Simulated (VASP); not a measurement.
# PbSe (Clausthalite) with PBE + D3(BJ): from relaxation to properties

Aim: relax PbSe (Clausthalite), then compute properties on the relaxed cell. The steps: relaxing cell and atoms (PBE + D3(BJ)), density, ELF and potential (PBE + D3(BJ)), bands along the symmetry lines (PBE + D3(BJ)), density of states (PBE + D3(BJ)), vibrations at Γ (PBE + D3(BJ)), optical spectrum (PBE + D3(BJ)) and ionic relaxation at fixed cell (PBE + D3(BJ)), changed input. The start is a cell from a database of measured crystal structures.

Calculated with VASP 6.6.1; PBE with D3(BJ); plane waves and PAW (Pb_d, Se).

### 1. The starting structure

Before any relaxation, the start is as follows. It takes space group Fm-3m (No. 225, cubic). The conventional cell has a = 6.121 Å, b = 6.121 Å, c = 6.121 Å, α = 90.00°, β = 90.00°, γ = 90.00°. Nearest to Pb lie 6 Se at 3.06 Å. Nearest to Se lie 6 Pb at 3.06 Å. Farther neighbours and most contacts between anions are not listed.

As a file:

```
Pb Se
1.0
     0.00000    3.06065    3.06065
     3.06065    0.00000    3.06065
     3.06065    3.06065    0.00000
Pb Se
1 1
Direct
  0.00000 0.00000 0.00000
  0.50000 0.50000 0.50000
```

### 2. Relaxing cell and atoms (PBE + D3(BJ))

Properties are meant for the cell that this level of theory prefers, so cell and atoms are relaxed first (ISIF = 3) until forces and stress are small; EDIFFG sets the threshold. PBE, the usual starting point, adds the gradient of the density. A dispersion term adds the long-range attraction that semilocal functionals lack. D3 with Becke-Johnson damping keeps a finite attraction at short range.

Contents of INCAR:

```
SYSTEM = PbSe
PREC = Accurate
ENCUT = 400
EDIFF = 1E-06
NELM = 100
ISMEAR = 0
SIGMA = 0.05
LREAL = .FALSE.
ALGO = Normal
GGA = PE
IVDW = 12
NBANDS = 16
LORBIT = 11
LWAVE = .FALSE.
LCHARG = .FALSE.
KPAR = 2
IBRION = 2
NSW = 60
ISIF = 3
EDIFFG = -0.01
```

Contents of POSCAR:

```
PbSe
1.0
    0.0000000000      3.0606500000      3.0606500000
    3.0606500000      0.0000000000      3.0606500000
    3.0606500000      3.0606500000      0.0000000000
Pb Se
1 1
Direct
    0.0000000000      0.0000000000      0.0000000000
    0.5000000000      0.5000000000      0.5000000000
```

Contents of KPOINTS:

```
Automatic mesh
0
Gamma
6 6 6
0 0 0
```

PAW data sets: Pb_d and Se (PBE family, release 64).

Command:

```console
mpirun -np 2 vasp_std
```

Log:

```text
[banner, memory and clock lines left out]
running    2 mpi-ranks, on    1 nodes
 distrk:  each k-point on    1 cores,    2 groups
 distr:  one band on    1 cores,    1 groups

 POSCAR found type information on POSCAR PbSe
 POSCAR found :  2 types and       2 ions
 LDA part: xc-table for (Slater+PW92), standard interpolation
 POSCAR, INCAR and KPOINTS ok, starting setup
 FFT: planning ... GRIDC
 FFT: planning ... GRID_SOFT
 FFT: planning ... GRID
 WAVECAR not read
 entering main loop
       N       E                     dE             d eps       ncg     rms          rms(c)
DAV:   1     0.144118071774E+03    0.14412E+03   -0.81507E+03   512   0.106E+03
DAV:   2     0.185572582589E+01   -0.14226E+03   -0.13753E+03   536   0.294E+02
DAV:   3    -0.827298656667E+01   -0.10129E+02   -0.10101E+02   696   0.837E+01
DAV:   4    -0.846089405765E+01   -0.18791E+00   -0.18788E+00   608   0.140E+01
DAV:   5    -0.846749638843E+01   -0.66023E-02   -0.66021E-02   736   0.233E+00    0.278E+00
DAV:   6    -0.818283434477E+01    0.28466E+00   -0.74000E-01   744   0.606E+00    0.157E+00
DAV:   7    -0.817824059270E+01    0.45938E-02   -0.12386E-01   672   0.176E+00    0.871E-01
DAV:   8    -0.818163501274E+01   -0.33944E-02   -0.14170E-02   624   0.134E+00    0.180E-01
DAV:   9    -0.818109107124E+01    0.54394E-03   -0.30282E-03   776   0.551E-01    0.511E-02
DAV:  10    -0.818117213285E+01   -0.81062E-04   -0.22587E-04   632   0.935E-02    0.182E-02
DAV:  11    -0.818117866173E+01   -0.65289E-05   -0.46956E-05   656   0.732E-02    0.609E-03
DAV:  12    -0.818117884618E+01   -0.18445E-06   -0.27022E-06   648   0.131E-02
   1 F= -.89177640E+01 E0= -.89177639E+01  d E =-.891776E+01
 curvature:   0.00 expect dE= 0.000E+00 dE for cont linesearch  0.000E+00
 trial: gam= 0.00000 g(F)=  0.179E-60 g(S)=  0.523E-03 ort = 0.000E+00 (trialstep = 0.100E+01)
 search vector abs. value=  0.523E-03
 bond charge predicted
       N       E                     dE             d eps       ncg     rms          rms(c)
DAV:   1    -0.819282036234E+01   -0.11642E-01   -0.21026E-01   624   0.761E+00    0.443E-01
DAV:   2    -0.818697919436E+01    0.58412E-02   -0.11244E-02   672   0.180E+00    0.165E-01
DAV:   3    -0.818597200165E+01    0.10072E-02   -0.42502E-03   656   0.103E+00    0.307E-02
DAV:   4    -0.818597471280E+01   -0.27112E-05   -0.10066E-04   536   0.101E-01    0.111E-02
DAV:   5    -0.818597245193E+01    0.22609E-05   -0.16229E-05   704   0.566E-02    0.487E-03
DAV:   6    -0.818597246525E+01   -0.13323E-07   -0.13773E-06   352   0.207E-02
   2 F= -.89179358E+01 E0= -.89179357E+01  d E =-.171704E-03
 trial-energy change:   -0.000172  1 .order   -0.000176   -0.000523    0.000171
 step:   0.7532(harm=  0.7532)  dis= 0.00000  next Energy=    -8.917961 (dE=-0.197E-03)
 bond charge predicted
       N       E                     dE             d eps       ncg     rms          rms(c)
DAV:   1    -0.818527824346E+01    0.69421E-03   -0.12777E-02   632   0.186E+00    0.110E-01
DAV:   2    -0.818491718602E+01    0.36106E-03   -0.68912E-04   680   0.447E-01    0.406E-02
DAV:   3    -0.818485695732E+01    0.60229E-04   -0.25814E-04   640   0.253E-01    0.768E-03
DAV:   4    -0.818485954908E+01   -0.25918E-05   -0.62657E-06   552   0.248E-02    0.272E-03
DAV:   5    -0.818486025046E+01   -0.70138E-06   -0.74988E-07   296   0.131E-02
   3 F= -.89179598E+01 E0= -.89179598E+01  d E =-.195790E-03
 curvature:  -0.38 expect dE=-0.459E-09 dE for cont linesearch -0.459E-09
 trial: gam= 0.00000 g(F)=  0.978E-61 g(S)=  0.122E-08 ort =-0.798E-06 (trialstep = 0.951E+00)
 search vector abs. value=  0.132E-08
 reached required accuracy - stopping structural energy minimisation
```

Elapsed: 8.4 s, on 2 MPI ranks of Intel Xeon 6975P-C (Granite Rapids), shared host; peak memory 0.31 GiB; 16 s of CPU time.

The logs omit lines about the potential files and the build; timing stands in the text.

From OUTCAR (step 2):

```text
ion  position               nearest neighbor table
   1  0.000  0.000  0.000-   2 3.06   2 3.06   2 3.06   2 3.06   2 3.06   2 3.06
   2  0.500  0.500  0.500-   1 3.06   1 3.06   1 3.06   1 3.06   1 3.06   1 3.06

  LATTYP: Found a face centered cubic cell.
 ALAT       =     6.1213000000

 Subroutine GETGRP returns: Found 48 space group operations
 (whereof 48 operations were pure point group operations)

The static configuration has the point symmetry O_h .

 Found     16 irreducible k-points:

   k-points           NKPTS =     16   k-points in BZ     NKDIM =     16   number of bands    NBANDS=     16

   dimension x,y,z NGX =    28 NGY =   28 NGZ =   28
   dimension x,y,z NGXF=    56 NGYF=   56 NGZF=   56

   ENCUT  =  400.0 eV  29.40 Ry    5.42 a.u.   7.06  7.06  7.06*2*pi/ulx,y,z

   NELECT =      20.0000    total number of electrons

 k-points in reciprocal lattice and weights: Automatic mesh
   0.00000000  0.00000000  0.00000000       0.005
   0.16666667  0.00000000  0.00000000       0.037
   0.33333333  0.00000000  0.00000000       0.037
   0.50000000  0.00000000  0.00000000       0.019
   0.16666667  0.16666667  0.00000000       0.028
   0.33333333  0.16666667  0.00000000       0.111
   0.50000000  0.16666667  0.00000000       0.111
  -0.33333333  0.16666667  0.00000000       0.111
  -0.16666667  0.16666667  0.00000000       0.056
[...]
-0.33333333  0.33333333  0.16666667       0.111
  -0.33333333  0.50000000  0.16666667       0.056

 Edisp (eV)   -0.73196

 average (electrostatic) potential at core
       1 -92.3666       2 -52.9322

 E-fermi :   5.1605

 k-point     1 :       0.0000    0.0000    0.0000
  band No.  band energies     occupation
    ...
      6      -8.5458      2.00000
      7      -1.3007      2.00000
      8       3.1519      2.00000
      9       3.1519      2.00000
     10       3.1519      2.00000
     11       9.7129      0.00000
     12       9.7129      0.00000
     13       9.7129      0.00000
     14      11.5369      0.00000
     15      11.5369      0.00000
    ...

 k-point     2 :       0.1667    0.0000    0.0000
  band No.  band energies     occupation
    ...
      6      -8.3404      2.00000
      7      -1.9480      2.00000
      8       3.2241      2.00000
      9       3.2241      2.00000
     10       3.5952      2.00000
     11       8.1410      0.00000
     12       8.6700      0.00000
     13       8.6700      0.00000
     14      11.3408      0.00000
     15      12.1127      0.00000
    ...

 k-point     3 :       0.3333    0.0000    0.0000
  band No.  band energies     occupation
    ...
      6      -7.8318      2.00000
      7      -3.1406      2.00000
      8       3.4191      2.00000
      9       3.4191      2.00000
     10       4.3426      2.00000
     11       6.3577      0.00000
     12       7.2984      0.00000
     13       7.2984      0.00000
     14      12.1041      0.00000
     15      13.5618      0.00000
    ...

 Edisp (eV)   -0.73310

  Total      -0.00013    -0.00013    -0.00013     0.00000    -0.00000    -0.00000
  in kB      -0.00361    -0.00361    -0.00361     0.00000    -0.00000    -0.00000
  external pressure =       -0.00 kB  Pullay stress =        0.00 kB

  energy-cutoff  :      400.00
  volume of cell :       57.61
      direct lattice vectors                 reciprocal lattice vectors
     0.000000000  3.065375598  3.065375598    -0.163112149  0.163112149  0.163112149
     3.065375598  0.000000000  3.065375598     0.163112149 -0.163112149  0.163112149
     3.065375598  3.065375598  0.000000000     0.163112149  0.163112149 -0.163112149

 POSITION                                       TOTAL-FORCE (eV/Angst)
 -----------------------------------------------------------------------------------
      0.00000      0.00000      0.00000         0.000000      0.000000      0.000000
      3.06538      3.06538      3.06538        -0.000000     -0.000000     -0.000000
 -----------------------------------------------------------------------------------
    total drift:                                0.000000      0.000000      0.000000

  FREE ENERGIE OF THE ION-ELECTRON SYSTEM (eV)
  ---------------------------------------------------
  free  energy   TOTEN  =        -8.9179598374 eV

  energy  without entropy=       -8.9179597571  energy(sigma->0) =       -8.91795980

 reached required accuracy - stopping structural energy minimisation

 total charge
# of ion       s       p       d       tot
------------------------------------------
    1        1.476   0.534   9.840  11.851
    2        1.467   2.333   0.017   3.817
--------------------------------------------------
tot          2.944   2.867   9.857  15.668

[... 3 further parts left out ...]
```

The gap is read on the k-mesh alone, so it is an upper bound where the band edges lie off the mesh. The run keeps the 48 symmetry operations of its start, so it cannot find a distortion of lower symmetry.

Relaxation path:

```
step  energy less that of the first step (eV)  largest force (eV/Å)  pressure (GPa)  volume (Å³)
   1                                   0.0000                0.0000            0.24        57.34
   2                                  -0.0002                0.0000           -0.08        57.70
   3                                  -0.0002                0.0000            0.00        57.61
```

```csv
"conventional cell, symmetrised",before,after,change
a (Å),6.121,6.131,+0.2 %
b (Å),6.121,6.131,+0.2 %
c (Å),6.121,6.131,+0.2 %
volume (Å³/atom),28.67,28.80,+0.5 %
```

Final coordinates:

```cif
data_structure
_symmetry_space_group_name_H-M 'P 1'
_symmetry_Int_Tables_number 1
_cell_length_a 4.3351
_cell_length_b 4.3351
_cell_length_c 4.3351
_cell_angle_alpha 60.000
_cell_angle_beta 60.000
_cell_angle_gamma 60.000
_cell_volume 57.61
loop_
_atom_site_label
_atom_site_type_symbol
_atom_site_fract_x
_atom_site_fract_y
_atom_site_fract_z
_atom_site_occupancy
Pb1 Pb 0.00000 0.00000 0.00000 1
Se2 Se 0.50000 0.50000 0.50000 1
```

This step gave:

```
electrons                       : 20
bands                           : 16
irreducible k-points            : 16
symmetry operations             : 48
free energy (TOTEN)             : -8.918 eV
Fermi energy                    : 5.160 eV
pressure                        : -3.61e-4 GPa
metallic                        : no
valence top at k                : 0.5, 0, 0
conduction bottom at k          : 0.5, 0, 0
least direct gap at k           : 0.5, 0, 0
SCF cycles over all ionic steps : 23
gap on the k-mesh               : 0.3078 eV
least direct gap on the k-mesh  : 0.3078 eV
```

It ends with forces that vanish by symmetry and a pressure of 0.00 GPa. The volume lies +0.5 % from that of the database's start.

### 3. Density, ELF and potential (PBE + D3(BJ))

A single point on the relaxed cell gives a clean self-consistent state, with density, ELF and potential written out.

Edit INCAR of step 2 so:

```diff
@@ -14,7 +14,5 @@
 LWAVE = .FALSE.
-LCHARG = .FALSE.
-KPAR = 2
-IBRION = 2
-NSW = 60
-ISIF = 3
-EDIFFG = -0.01
+LCHARG = .TRUE.
+ISIF = 2
+LELF = .TRUE.
+LVHAR = .TRUE.
```

Contents of POSCAR:

```
PbSe
1.0
    0.0000000000      3.0653755979      3.0653755979
    3.0653755979      0.0000000000      3.0653755979
    3.0653755979      3.0653755979      0.0000000000
Pb Se
1 1
Direct
    0.0000000000      0.0000000000      0.0000000000
    0.5000000000      0.5000000000      0.5000000000
```

KPOINTS is that of step 2.

Command:

```console
mpirun -np 2 vasp_std
```

Log:

```text
[banner, memory and clock lines left out]
running    2 mpi-ranks, on    1 nodes
 distrk:  each k-point on    2 cores,    1 groups
 distr:  one band on    1 cores,    2 groups

 POSCAR found type information on POSCAR PbSe
 POSCAR found :  2 types and       2 ions
 LDA part: xc-table for (Slater+PW92), standard interpolation
 POSCAR, INCAR and KPOINTS ok, starting setup
 FFT: planning ... GRIDC
 FFT: planning ... GRID_SOFT
 FFT: planning ... GRID
 WAVECAR not read
 entering main loop
       N       E                     dE             d eps       ncg     rms          rms(c)
DAV:   1     0.143954296772E+03    0.14395E+03   -0.83057E+03   512   0.105E+03
DAV:   2     0.138279167524E+01   -0.14257E+03   -0.13848E+03   544   0.296E+02
DAV:   3    -0.827943946929E+01   -0.96622E+01   -0.96302E+01   704   0.827E+01
DAV:   4    -0.846876870791E+01   -0.18933E+00   -0.18928E+00   600   0.140E+01
DAV:   5    -0.847446717802E+01   -0.56985E-02   -0.56982E-02   728   0.214E+00    0.277E+00
DAV:   6    -0.818661225870E+01    0.28785E+00   -0.75253E-01   768   0.610E+00    0.157E+00
DAV:   7    -0.818196980791E+01    0.46425E-02   -0.12239E-01   656   0.174E+00    0.867E-01
DAV:   8    -0.818537621396E+01   -0.34064E-02   -0.13918E-02   624   0.133E+00    0.176E-01
DAV:   9    -0.818487205874E+01    0.50416E-03   -0.29503E-03   792   0.540E-01    0.522E-02
DAV:  10    -0.818495150352E+01   -0.79445E-04   -0.22259E-04   624   0.926E-02    0.180E-02
DAV:  11    -0.818495779826E+01   -0.62947E-05   -0.47523E-05   672   0.742E-02    0.666E-03
DAV:  12    -0.818495793073E+01   -0.13247E-06   -0.26210E-06   600   0.126E-02
   1 F= -.89180575E+01 E0= -.89180575E+01  d E =-.803934E-07
```

It took 4.8 s on 2 MPI ranks; peak memory 0.26 GiB.

From OUTCAR (step 3):

```text
  LATTYP: Found a face centered cubic cell.
 ALAT       =     6.1307511958

The static configuration has the point symmetry O_h .

 Found     16 irreducible k-points:

   ENCUT  =  400.0 eV  29.40 Ry    5.42 a.u.   7.07  7.07  7.07*2*pi/ulx,y,z

   NELECT =      20.0000    total number of electrons

 E-fermi :   5.1603

 k-point     1 :       0.0000    0.0000    0.0000
  band No.  band energies     occupation
    ...
      6      -8.5460      2.00000
      7      -1.3009      2.00000
      8       3.1518      2.00000
      9       3.1518      2.00000
     10       3.1518      2.00000
     11       9.7128      0.00000
     12       9.7128      0.00000
     13       9.7128      0.00000
     14      11.5368      0.00000
     15      11.5368      0.00000
    ...

 k-point     2 :       0.1667    0.0000    0.0000
  band No.  band energies     occupation
    ...
      6      -8.3406      2.00000
      7      -1.9481      2.00000
      8       3.2240      2.00000
      9       3.2240      2.00000
     10       3.5951      2.00000
     11       8.1408      0.00000
     12       8.6700      0.00000
     13       8.6700      0.00000
     14      11.3404      0.00000
     15      12.1127      0.00000
    ...

 Edisp (eV)   -0.73310

  Total      -0.00173    -0.00173    -0.00173     0.00000     0.00000     0.00000
  in kB      -0.04821    -0.04821    -0.04821     0.00000     0.00000     0.00000
  external pressure =       -0.05 kB  Pullay stress =        0.00 kB

 POSITION                                       TOTAL-FORCE (eV/Angst)
 -----------------------------------------------------------------------------------
      0.00000      0.00000      0.00000        -0.000000      0.000000     -0.000000
      3.06538      3.06538      3.06538         0.000000     -0.000000      0.000000
 -----------------------------------------------------------------------------------
    total drift:                               -0.000000      0.000000      0.000000

  FREE ENERGIE OF THE ION-ELECTRON SYSTEM (eV)
  ---------------------------------------------------
  free  energy   TOTEN  =        -8.9180575176 eV

  energy  without entropy=       -8.9180574372  energy(sigma->0) =       -8.91805748

[... 6 parts as in an earlier step ...]

[... 6 further parts left out ...]
```

Numbers from this step:

```
SCF cycles : 12
pressure   : -0.004821 GPa
```

Valence electrons inside each PAW sphere by angular momentum. Sphere charges, by row:

```csv
atom,s (e),p (e),d (e),tot (e)
Pb1,1.476,0.534,9.84,11.85
Se2,1.467,2.333,0.017,3.817
```

ELF in the ac plane of the conventional cell at fractional y = 0.000, with atoms of Pb and Se within 0.2 Å of it. It is the smooth field of the valence electrons, not physical close to the nuclei.

Ten even steps from '0' (0.06) to '9' (0.85), each cell a mean:
```
12533799789952431
34422699999841353
44211479998620234
22100135554200012
54310012221000245
99741124443202689
99962244345314899
79973352114425998
58983341313425997
89972353124425999
99851245454213799
87520023332101467
32100012332100123
32100257876410123
44311589999731245
23422799899942442
32433898579952431
```
Columns run along a (6.1 Å), rows up along c (6.1 Å), edges of the conventional cell, whose origin can differ from the input's. Atoms in or near the plane, at fractional coordinates: Pb at (0.00, 0.00), Pb at (0.50, 0.50), Se at (0.50, 0.00), Se at (0.00, 0.50).

Electrostatic potential energy in the ac plane of the conventional cell at fractional y = 0.000, with atoms of Pb and Se within 0.2 Å of it. With pseudopotentials it is smooth inside the atoms' cores, unlike the true potential.

Values in eV, 9 rows by 16 columns, each cell a mean:
```
-73 -58 -22  -2   1  -4 -28 -41 -39 -38 -11   0   0 -10 -43 -70
-14  -8  -2   1   3   2  -1  -5  -7  -3   1   3   2   0  -5 -12
 -2   0   2   3   2   1  -1  -5  -6  -3   0   2   3   2   1  -1
-37 -28  -6   1   0  -7 -31 -56 -61 -44 -15  -1   1  -2 -19 -36
-28 -46 -18  -1  -1 -15 -56 -81 -82 -72 -31  -3   0  -6 -39 -38
-29 -18  -3   2   1  -4 -21 -41 -45 -30  -9   0   2   0 -11 -26
 -1   0   2   3   3   2   0  -1  -2   0   1   2   3   2   1   0
-27 -17  -4   1   2   1  -4 -14 -17  -8   0   2   2  -2 -11 -24
-80 -66 -27  -3   0  -5 -35 -40 -34 -43 -15   0  -1 -13 -51 -77
```
Columns run along a (6.1 Å; values clipped at the 3rd and 97th percentile), rows up along c (6.1 Å), edges of the conventional cell, whose origin can differ from the input's. Atoms in or near the plane, at fractional coordinates: Pb at (0.00, 0.00), Pb at (0.50, 0.50), Se at (0.50, 0.00), Se at (0.00, 0.50).

Valence density in the ac plane of the conventional cell at fractional y = 0.000, with atoms of Pb and Se within 0.2 Å of it. It is the smooth field of the valence electrons, not physical close to the nuclei.

Ten steps, logarithmic in the rise over the least value, from '_' (0.0 e/Å³) to '@' (7.6 e/Å³), each cell a mean:
```
@@%%**--::--++++--==++==----++##@@
%%##==--::--==++++++==--::::==**##
++==--::..::--======--::::::::==++
--::::......::------::::....::::--
--::::......::::----::......::::--
====--::..::--==++==--::..::::--==
++++==--::--++######**--::::--==++
--++++--::--**%%@@@@##==----==++==
__==++----==**@@@@@@##++----==++--
==++==--::--++%%@@%%##==::--==++++
++==--::::::==++****++--::::--==++
----::::....::--==----::....::----
--::::......::::--::::........::::
==--::....::::--------::....::----
**++==::::::--==++++==--::::--==**
%%##++--::--==++==++++==::::==##%%
@@%%**==----++==__--++==----++%%@@
```
Columns run along a (6.1 Å), rows up along c (6.1 Å), edges of the conventional cell, whose origin can differ from the input's. Atoms in or near the plane, at fractional coordinates: Pb at (0.00, 0.00), Pb at (0.50, 0.50), Se at (0.50, 0.00), Se at (0.00, 0.50).

In this run the pressure is 0.00 GPa, small enough to go on.

(Part 1 of 3 ends here.)

[Lines on the potential files, build, host, timing and source positions are cut from VASP's logs without a mark.]

[Logs are printed without paths, hosts, clocks, repeated set-up lines and the standing remarks that a program may print on its own settings, such as how far it seeks lower states.]

[Hosts, paths, dates, database ids (printed as entryN), source tags and the programs' standing remarks are cut or masked in the printed files.]

[A measured line is paired with the nearest computed mode of its activity, which favours agreement.]

[In band tables of VASP the shares of atoms and orbitals are scaled to a sum of 1 inside the atoms' spheres.]
